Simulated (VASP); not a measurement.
# PdAu3 (Pm-3m) in VASP: notebook, part 2 of 3

VASP 6.6.1.

## (3) Single point, PBEsol

Contents of INCAR:

```
PREC     = Accurate       # precision mode
ENCUT    = 520            # plane-wave cutoff, eV
EDIFF    = 1E-6           # SCF threshold, eV
ISMEAR   = 1              # smearing method
SIGMA    = 0.2            # smearing width, eV
LREAL    = F              # projectors in reciprocal space
LASPH    = T              # aspherical terms in the spheres
NELM     = 100            # most SCF steps
ALGO     = Normal         # electronic algorithm
ISIF     = 2              # what is computed and relaxed
LWAVE    = F              # write WAVECAR
LCHARG   = F              # write CHGCAR
GGA      = PS             # functional
NBANDS   = 30             # bands
```

Contents of KPOINTS:

```
regular mesh
0
Gamma
  5 5 5
```

Contents of POSCAR:

```
PdAu3
1.0
    4.0710830000      0.0000000000      0.0000000000
    0.0000000000      4.0710830000      0.0000000000
    0.0000000000      0.0000000000      4.0710830000
Pd Au
1 3
Direct
    0.0000000000      0.0000000000      0.0000000000
    0.0000000000      0.5000000000      0.5000000000
    0.5000000000      0.0000000000      0.5000000000
    0.5000000000      0.5000000000      0.0000000000
```

Potentials or basis: VASP PAW PBE potentials, release 64 (Pd, Au).

The run is started by

```
$ cat potpaw_PBE.64/Pd/POTCAR potpaw_PBE.64/Au/POTCAR > POTCAR
$ mpirun -np 1 vasp_std > vasp.out
```

OUTCAR:

```text
PREC = Accurate
   ENCUT = 520
   EDIFF = 1E-6
   ISMEAR = 1
   LREAL = F
   LASPH = T
   NELM = 100
   ISIF = 2
   GGA = PS

 ion  position               nearest neighbor table
   1  0.000  0.000  0.000-   2 2.88   3 2.88   4 2.88   2 2.88   3 2.88   2 2.88   4 2.88   2 2.88
                             3 2.88   4 2.88   3 2.88   4 2.88
   2  0.000  0.500  0.500-   1 2.88   3 2.88   4 2.88   1 2.88   4 2.88   1 2.88   3 2.88   1 2.88
                             3 2.88   4 2.88   4 2.88   3 2.88
   3  0.500  0.000  0.500-   1 2.88   2 2.88   4 2.88   1 2.88   4 2.88   2 2.88   4 2.88   4 2.88
                             1 2.88   2 2.88   1 2.88   2 2.88
   4  0.500  0.500  0.000-   1 2.88   2 2.88   3 2.88   2 2.88   3 2.88   1 2.88   3 2.88   3 2.88
                             1 2.88   2 2.88   2 2.88   1 2.88

  LATTYP: Found a simple cubic cell.
 ALAT       =     4.0710830000

  Lattice vectors:

 A1 = (   4.0710830000,   0.0000000000,   0.0000000000)
 A2 = (   0.0000000000,   4.0710830000,   0.0000000000)
 A3 = (   0.0000000000,   0.0000000000,   4.0710830000)

Analysis of symmetry for initial positions (statically):
=====================================================================
 Subroutine PRICEL returns:
 Original cell was already a primitive cell.

 Routine SETGRP: Setting up the symmetry group for a
 simple cubic supercell.

 Subroutine GETGRP returns: Found 48 space group operations
 (whereof 48 operations were pure point group operations)
 out of a pool of 48 trial point group operations.

The static configuration has the point symmetry O_h .

Analysis of symmetry for dynamics (positions and initial velocities):
=====================================================================
 Subroutine PRICEL returns:
 Original cell was already a primitive cell.

 Routine SETGRP: Setting up the symmetry group for a
 simple cubic supercell.

 Subroutine GETGRP returns: Found 48 space group operations
 (whereof 48 operations were pure point group operations)
 out of a pool of 48 trial point group operations.

The dynamic configuration has the point symmetry O_h .

 Subroutine INISYM returns: Found 48 space group operations
 (whereof 48 operations are pure point group operations),
 and found     1 'primitive' translations

----------------------------------------------------------------------------------------

                                     Primitive cell

  volume of cell :      67.4730

  direct lattice vectors                    reciprocal lattice vectors
     4.071083000  0.000000000  0.000000000     0.245634884  0.000000000  0.000000000
     0.000000000  4.071083000  0.000000000     0.000000000  0.245634884  0.000000000
     0.000000000  0.000000000  4.071083000     0.000000000  0.000000000  0.245634884

  length of vectors
     4.071083000  4.071083000  4.071083000     0.245634884  0.245634884  0.245634884

  position of ions in fractional coordinates (direct lattice)
     0.000000000  0.000000000  0.000000000
     0.000000000  0.500000000  0.500000000
     0.500000000  0.000000000  0.500000000
     0.500000000  0.500000000  0.000000000

  ion indices of the primitive-cell ions
   primitive index   ion index
                 1           1
                 2           2
                 3           3
                 4           4
[... 29 lines left out ...]
  0.000000  0.000000  0.000000      1.000000
  0.200000  0.000000  0.000000      6.000000
  0.400000  0.000000  0.000000      6.000000
  0.200000  0.200000  0.000000     12.000000
  0.400000  0.200000  0.000000     24.000000
  0.400000  0.400000  0.000000     12.000000
  0.200000  0.200000  0.200000      8.000000
  0.400000  0.200000  0.200000     24.000000
  0.400000  0.400000  0.200000     24.000000
  0.400000  0.400000  0.400000      8.000000
   k-points           NKPTS =     10   k-points in BZ     NKDIM =     10   number of bands    NBANDS=     30
   number of dos      NEDOS =    301   number of ions     NIONS =      4
   total plane-waves  NPLWV =  27000
   dimension x,y,z NGX =    30 NGY =   30 NGZ =   30
   dimension x,y,z NGXF=    60 NGYF=   60 NGZF=   60
   ions per type =               1   3
   NGX,Y,Z   is equivalent  to a cutoff of  12.25, 12.25, 12.25 a.u.
   NGXF,Y,Z  is equivalent  to a cutoff of  24.50, 24.50, 24.50 a.u.
 SYSTEM =  unknown system
   PREC   = accura    normal or accurate (medium, high low for compatibility)
   ISTART =      0    job   : 0-new  1-cont  2-samecut
   ICHARG =      2    charge: 1-file 2-atom 10-const
   ISPIN  =      1    spin polarized calculation?
   LNONCOLLINEAR =      F non collinear calculations
   LSORBIT =      F    spin-orbit coupling
   LASPH  =      T    aspherical Exc in radial PAW
   ENCUT  =  520.0 eV  38.22 Ry    6.18 a.u.   7.57  7.57  7.57*2*pi/ulx,y,z
   NELM   =    100;   NELMIN=  2; NELMDL= -5     # of ELM steps
   EDIFF  = 0.1E-05   stopping-criterion for ELM
   LREAL  =      F    real-space projection
   EDIFFG = 0.1E-04   stopping-criterion for IOM
   NSW    =      0    number of steps for IOM
   IBRION =     -1    ionic relax: 0-MD 1-quasi-New 2-CG
   NFREE  =      0    steps in history (QN), initial steepest desc. (CG)
   ISIF   =      2    stress and relaxation
   ISYM   =      2    0-nonsym 1-usesym 2-fastsym
   POTIM  = 0.5000    time-step for ionic-motion
   TEBEG  =    0.0;   TEEND  =   0.0 temperature during run
   PSTRESS=    0.0 pullay stress
   NELECT =      43.0000    total number of electrons
   NUPDOWN=      -1.0000    fix difference up-down
   EMIN   =  10.00;   EMAX   =-10.00  energy-range for DOS
   EFERMI =   0.00;   METHOD = LEGACY
   ISMEAR =     1;   SIGMA  =   0.20  broadening in eV -4-tet -1-fermi 0-gaus
   EFERMI_NEDOS =   21; number of points for ismear=-14 and -15
   IALGO  =     38    algorithm
   IMIX   =      4    mixing-type and parameters
     AMIX     =   0.40;   BMIX     =  1.00
     AMIX_MAG =   1.60;   BMIX_MAG =  1.00
  volume/ion in A,a.u.               =      16.87       113.83
  Fermi-wavevector in a.u.,A,eV,Ry     =   1.408816  2.662277 27.004344  1.984763
  Thomas-Fermi vector in A             =   2.530935
   LORBIT       =      0    0 simple, 1 ext, 2 COOP (PROOUT), +10 PAW based schemes
   GGA     = PS    functional components
   LHFCALC =     F    Hartree Fock is set to
   AEXX    =    0.0000 exact exchange contribution
   IVDW    =     0    specifies the selected vdW correction
   LEPSILON=     F    determine dielectric tensor
   LRPA    =     F    only Hartree local field effects (RPA)
 non-spin polarized calculation
 Methfessel and Paxton  Order N= 1 SIGMA  =   0.20
  energy-cutoff  :      520.00
  volume of cell :       67.47
 maximum number of plane-waves:      1839
 NGX is ok and might be reduce to    30
   NGX = 15   NGY = 15   NGZ = 15

 number of electron      42.9999990 magnetization

 Free energy of the ion-electron system (eV)
  ---------------------------------------------------
  ext. energy  EPLUGINS =         0.00000000
  ---------------------------------------------------
  free energy    TOTEN  =       -18.06109345 eV

  energy without entropy =      -18.06098414  energy(sigma->0) =      -18.06105701

 E-fermi :   8.9533     XC(G=0): -12.8454

 val. band max:        8.4641925797   @ k =   0.2000   0.0000   0.0000
 cond. band min:       9.0165594478   @ k =   0.4000   0.4000   0.0000
 fundamental gap:      0.5523668680
 Fermi energy:         8.9532520273

 k-point     1 :       0.0000    0.0000    0.0000
  band No.  band energies     occupation
      1      -0.2780      2.00000
      2       2.1683      2.00000
      3       2.5645      2.00000
      4       2.5645      2.00000
      5       2.6569      2.00000
      6       2.6569      2.00000
[... 319 lines left out ...]
     29      23.5296      0.00000
     30      23.7164      0.00000

------------------------ aborting loop because EDIFF is reached ----------------------------------------

  FORCE on cell =-STRESS in cart. coord.  units (eV):
  Direction    XX          YY          ZZ          XY          YZ          ZX
  --------------------------------------------------------------------------------------
  -------------------------------------------------------------------------------------
  Total       -2.4824202     -2.4824202     -2.4824202      0.0000000      0.0000000      0.0000000
  in kB      -58.9462274    -58.9462274    -58.9462274      0.0000000      0.0000000      0.0000000
  external PRESSURE =     -58.9462274 kB  Pullay stress =       0.0000000 kB

 VOLUME and BASIS-vectors are now :
 -----------------------------------------------------------------------------
  energy-cutoff  :      520.00
  volume of cell :       67.47
      direct lattice vectors                 reciprocal lattice vectors
     4.071083000  0.000000000  0.000000000     0.245634884  0.000000000  0.000000000
     0.000000000  4.071083000  0.000000000     0.000000000  0.245634884  0.000000000
     0.000000000  0.000000000  4.071083000     0.000000000  0.000000000  0.245634884

 POSITION                                       TOTAL-FORCE (eV/Angst)
 -----------------------------------------------------------------------------------
      0.00000      0.00000      0.00000         0.000000      0.000000      0.000000
      0.00000      2.03554      2.03554         0.000000      0.000000      0.000000
      2.03554      0.00000      2.03554         0.000000      0.000000      0.000000
      2.03554      2.03554      0.00000         0.000000      0.000000      0.000000
 -----------------------------------------------------------------------------------
    total drift:                                0.000000      0.000000     -0.000000

  FREE ENERGIE OF THE ION-ELECTRON SYSTEM (eV)
  ---------------------------------------------------
  free  energy   TOTEN  =       -18.0610934458 eV

  energy  without entropy=      -18.0609841360  energy(sigma->0) =      -18.06105701
```

Wall time 14 s (1 thread of Intel Xeon 6975P-C (Granite Rapids), shared host); peak memory 0.17 GiB.

Results:

- Free energy: -18.0611 eV
- Pressure: -5.9 GPa
- Band gap on the k mesh: none (metal or under the smearing width)

Levels at points of the mesh, in eV from the Fermi level:
| k point | band 19 | band 20 | band 21 | band 22 | band 23 | band 24 |
| --- | --- | --- | --- | --- | --- | --- |
| (0.00, 0.00, 0.00) | -0.51 | -0.51 | -0.51 | 1.50 | 1.50 | 1.50 |

Caveat: the PAW data sets were made with another functional, which shifts forces and pressure a little. The run has no spin-orbit coupling, so splittings on Au are missing.

[end of part 2 of 3]
